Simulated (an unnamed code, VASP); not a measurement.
# Cross-check of Al35GeN36 between VASP and the unnamed code

Wanted: the spread between two codes on one cell, functional and k mesh. The structure shown is the end of the VASP relaxation below.

Method: plane waves, with VASP 6.6.1 beside it; single point at PBEsol, in the unnamed code.

## Step 1: The starting structure

The cell holds 72 atoms: 1 Ge, 35 Al and 36 N. Cell: a = 9.337 Å, b = 9.337 Å, c = 9.976 Å, α = 90.0°, β = 90.0°, γ = 120.0°. It derives from AlN. Nearest the centre at fractional (0.222, 0.111, 0.250): Ge1 at 0.01 Å, N61 at 1.89 Å, N59 at 1.89 Å, N55 at 1.89 Å, N37 at 1.90 Å, N38 at 3.08 Å, Al23 at 3.10 Å, Al19 at 3.10 Å. The cell carries charge +1.

As a file:

```
Ge Al N
1.0
     9.33746    0.00000    0.00000
    -4.66873    8.08648    0.00000
     0.00000    0.00000    9.97555
Ge Al N
1 35 36
Direct
  0.22206 0.11115 0.25012
  0.22243 0.11118 0.74990
  0.22327 0.44747 0.25028
  0.22249 0.44508 0.74948
  0.22346 0.77611 0.25019
  0.22266 0.77748 0.74945
  0.55680 0.10945 0.25021
  0.55599 0.11072 0.74944
  0.55680 0.44772 0.25023
  0.55596 0.44530 0.74949
  0.55497 0.77762 0.24950
  0.55540 0.77763 0.74961
  0.88530 0.10924 0.25029
  0.88818 0.11054 0.74956
  0.88846 0.44438 0.24998
  0.88880 0.44439 0.74941
  0.88542 0.77632 0.25023
  0.88831 0.77756 0.74941
  0.10935 0.22398 0.50134
  0.11074 0.22245 0.99575
  0.11065 0.55546 0.50008
  0.11053 0.55538 0.99853
  0.10938 0.88550 0.50129
  0.11078 0.88845 0.99573
  0.44800 0.22403 0.50137
  0.44491 0.22247 0.99572
  0.44448 0.55590 0.50014
  0.44431 0.55576 0.99898
  0.44464 0.88863 0.50002
  0.44448 0.88871 0.99887
  0.77791 0.22242 0.50006
  0.77781 0.22242 0.99861
  0.77791 0.55545 0.49995
  0.77785 0.55536 0.99852
  0.77719 0.88853 0.50022
  0.77726 0.88857 0.99892
  0.22228 0.11122 0.44038
  0.22218 0.11114 0.94083
  0.22202 0.44430 0.44019
  0.22199 0.44451 0.94053
  0.22217 0.77797 0.44010
  0.22212 0.77774 0.94051
  0.55534 0.11109 0.44014
  0.55552 0.11106 0.94050
  0.55529 0.44432 0.44015
  0.55549 0.44454 0.94057
  0.55544 0.77765 0.44007
  0.55535 0.77762 0.94046
  0.88898 0.11092 0.44018
  0.88871 0.11093 0.94062
  0.88877 0.44434 0.44038
  0.88866 0.44428 0.94018
  0.88904 0.77805 0.44013
  0.88877 0.77773 0.94049
  0.11106 0.22170 0.18990
  0.11134 0.22191 0.69083
  0.11019 0.55521 0.18984
  0.11105 0.55554 0.69044
  0.11119 0.88967 0.18985
  0.11150 0.88943 0.69071
  0.44345 0.22191 0.18982
  0.44422 0.22214 0.69081
  0.44374 0.55521 0.19018
  0.44431 0.55550 0.69050
  0.44397 0.88895 0.19009
  0.44448 0.88884 0.69042
  0.77770 0.22253 0.18995
  0.77793 0.22214 0.69041
  0.77765 0.55543 0.18990
  0.77786 0.55566 0.69034
  0.77738 0.88879 0.19010
  0.77759 0.88872 0.69057
```

## Step 2: VASP: relaxation, PBEsol

This run makes the geometry at which the two programs are then compared.

Lines of VASP's logs that name or quote its potential files are left out.

File INCAR:

```
SYSTEM = Al35GeN36
PREC = Normal
ENCUT = 400
EDIFF = 1E-05
NELM = 120
ISMEAR = 0
SIGMA = 0.05
LREAL = Auto
ALGO = Fast
GGA = PS
NELECT = 288
NBANDS = 200
LORBIT = 11
LWAVE = True
LCHARG = .FALSE.
NCORE = 8
IBRION = 2
NSW = 50
ISIF = 2
EDIFFG = -0.03
POTIM = 0.4
MAXMIX = 40
ISYM = 0
```

File POSCAR:

```
Al35GeN36
1.0
    9.3374572275      0.0000000000      0.0000000000
   -4.6687286136      8.0864751657      0.0000000000
    0.0000000000      0.0000000000      9.9755498132
Ge Al N
1 35 36
Direct
    0.2248566000      0.1141592300      0.2505886700
    0.2222222200      0.1111111100      0.7495949300
    0.2215750100      0.4466003300      0.2506913300
    0.2222222200      0.4444444400      0.7495949300
    0.2195539000      0.7771734000      0.2481450300
    0.2222222200      0.7777777800      0.7495949300
    0.5525663100      0.1101569500      0.2496194200
    0.5555555600      0.1111111100      0.7495949300
    0.5433409300      0.4374364000      0.2490693300
    0.5555555600      0.4444444400      0.7495949300
    0.5555555600      0.7777777800      0.2495949300
    0.5555555600      0.7777777800      0.7495949300
    0.8841803600      0.1049969200      0.2500985600
    0.8888888900      0.1111111100      0.7495949300
    0.8888888900      0.4444444400      0.2495949300
    0.8888888900      0.4444444400      0.7495949300
    0.8924495900      0.7810839200      0.2505598300
    0.8888888900      0.7777777800      0.7495949300
    0.1119476300      0.2182460000      0.5023450600
    0.1087302800      0.2175894900      0.9986509200
    0.1111111100      0.5555555600      0.4995949300
    0.1111111100      0.5555555600      0.9995949300
    0.1132766300      0.8917066300      0.4946364400
    0.1142000800      0.8934322000      0.9987001600
    0.4432347800      0.2250129700      0.5003571300
    0.4466824400      0.2209415100      0.9951385800
    0.4444444400      0.5555555600      0.4995949300
    0.4444444400      0.5555555600      0.9995949300
    0.4444444400      0.8888888900      0.4995949300
    0.4444444400      0.8888888900      0.9995949300
    0.7777777800      0.2222222200      0.4995949300
    0.7777777800      0.2222222200      0.9995949300
    0.7777777800      0.5555555600      0.4995949300
    0.7777777800      0.5555555600      0.9995949300
    0.7777777800      0.8888888900      0.4995949300
    0.7777777800      0.8888888900      0.9995949300
    0.2276491700      0.1106982300      0.4383343100
    0.2223306400      0.1104009900      0.9429677600
    0.2222222200      0.4444444400      0.4404050700
    0.2222222200      0.4444444400      0.9404050700
    0.2222222200      0.7777777800      0.4404050700
    0.2222222200      0.7777777800      0.9404050700
    0.5555555600      0.1111111100      0.4404050700
    0.5555555600      0.1111111100      0.9404050700
    0.5555555600      0.4444444400      0.4404050700
    0.5555555600      0.4444444400      0.9404050700
    0.5555555600      0.7777777800      0.4404050700
    0.5555555600      0.7777777800      0.9404050700
    0.8888888900      0.1111111100      0.4404050700
    0.8888888900      0.1111111100      0.9404050700
    0.8888888900      0.4444444400      0.4404050700
    0.8888888900      0.4444444400      0.9404050700
    0.8888888900      0.7777777800      0.4404050700
    0.8888888900      0.7777777800      0.9404050700
    0.1095185200      0.2230811000      0.1925106700
    0.1111111100      0.2222222200      0.6904050700
    0.1111111100      0.5555555600      0.1904050700
    0.1111111100      0.5555555600      0.6904050700
    0.1072818100      0.8919667300      0.1886766300
    0.1111111100      0.8888888900      0.6904050700
    0.4463274200      0.2228201100      0.1876015500
    0.4444444400      0.2222222200      0.6904050700
    0.4444444400      0.5555555600      0.1904050700
    0.4444444400      0.5555555600      0.6904050700
    0.4444444400      0.8888888900      0.1904050700
    0.4444444400      0.8888888900      0.6904050700
    0.7777777800      0.2222222200      0.1904050700
    0.7777777800      0.2222222200      0.6904050700
    0.7777777800      0.5555555600      0.1904050700
    0.7777777800      0.5555555600      0.6904050700
    0.7777777800      0.8888888900      0.1904050700
    0.7777777800      0.8888888900      0.6904050700
```

File KPOINTS:

```
Automatic mesh
0
Gamma
2 2 1
0 0 0
```

Potentials, in the order of the species: Ge, Al and N (PBE family, release 64).

On the command line:

```console
$ mpirun -np 8 vasp_std
```

Numbers of over 12 decimals in the logs are rounded to 6 here.

What it wrote:

```text
[banner, memory and clock lines left out]
running    8 mpi-ranks, on    1 nodes
[...]
|                                                                             |
|           W    W    AA    RRRRR   N    N  II  N    N   GGGG   !!!           |
|           W    W   A  A   R    R  NN   N  II  NN   N  G    G  !!!           |
|           W    W  A    A  R    R  N N  N  II  N N  N  G       !!!           |
|           W WW W  AAAAAA  RRRRR   N  N N  II  N  N N  G  GGG   !            |
|           WW  WW  A    A  R   R   N   NN  II  N   NN  G    G                |
|           W    W  A    A  R    R  N    N  II  N    N   GGGG   !!!           |
|                                                                             |
|     For optimal performance we recommend to set                             |
|       NCORE = 2 up to number-of-cores-per-socket                            |
|     NCORE specifies how many cores store one orbital (NPAR=cpu/NCORE).      |
|     This setting can greatly improve the performance of VASP for DFT.       |
[...]
RMM:  17    -0.569666878810E+03    0.51264E-03   -0.22908E-03  1602   0.823E-02    0.107E-01
RMM:  18    -0.569666805487E+03    0.73323E-04   -0.95752E-04  1600   0.510E-02    0.443E-02
RMM:  19    -0.569666797949E+03    0.75379E-05   -0.41436E-04  1584   0.329E-02    0.653E-03
RMM:  20    -0.569666804148E+03   -0.61988E-05   -0.59313E-05  1412   0.142E-02
   2 F= -.56966680E+03 E0= -.56966680E+03  d E =-.449194E+00
[... from here on, the cycles between the ionic steps are left out ...]
   3 F= -.56975276E+03 E0= -.56975276E+03  d E =-.535152E+00
   4 F= -.56981327E+03 E0= -.56981327E+03  d E =-.605046E-01
   5 F= -.56981397E+03 E0= -.56981397E+03  d E =-.612121E-01
   6 F= -.56982688E+03 E0= -.56982688E+03  d E =-.129087E-01
   7 F= -.56982872E+03 E0= -.56982872E+03  d E =-.147447E-01
   8 F= -.56983258E+03 E0= -.56983258E+03  d E =-.386016E-02
   9 F= -.56983270E+03 E0= -.56983270E+03  d E =-.398381E-02
  10 F= -.56983451E+03 E0= -.56983451E+03  d E =-.180541E-02
  11 F= -.56983468E+03 E0= -.56983468E+03  d E =-.197338E-02
  12 F= -.56983527E+03 E0= -.56983527E+03  d E =-.590075E-03
 trial-energy change:   -0.000590  1 .order   -0.000578   -0.000984   -0.000173
 step:   1.4644(harm=  1.4644)  dis= 0.00252  next Energy=  -569.835272 (dE=-0.597E-03)
 reached required accuracy - stopping structural energy minimisation
 writing wavefunctions
```

OUTCAR, selected parts (step 2):

```text
  FREE ENERGIE OF THE ION-ELECTRON SYSTEM (eV)
  ---------------------------------------------------
  free  energy   TOTEN  =      -569.8352655537 eV

  energy  without entropy=     -569.8352655537  energy(sigma->0) =     -569.83526555

 reached required accuracy - stopping structural energy minimisation
```

The cell is charged against a uniform background. The gap is read on the k-mesh alone, so it is an upper bound where the band edges lie off the mesh. The PAW data sets were made with PBE, which is usual practice but a small mismatch for other functionals. The data set Ge keeps the semicore shell frozen, which is cheaper and a little less accurate.

(Part 1 of 2 ends here.)

[Lines on the potential files, build, host, timing and source positions are cut from VASP's logs without a mark.]

[Logs are printed without paths, hosts, clocks, repeated set-up lines and the standing remarks that a program may print on its own settings, such as how far it seeks lower states.]

[Hosts, paths, dates, database ids (printed as entryN), source tags and the programs' standing remarks are cut or masked in the printed files.]
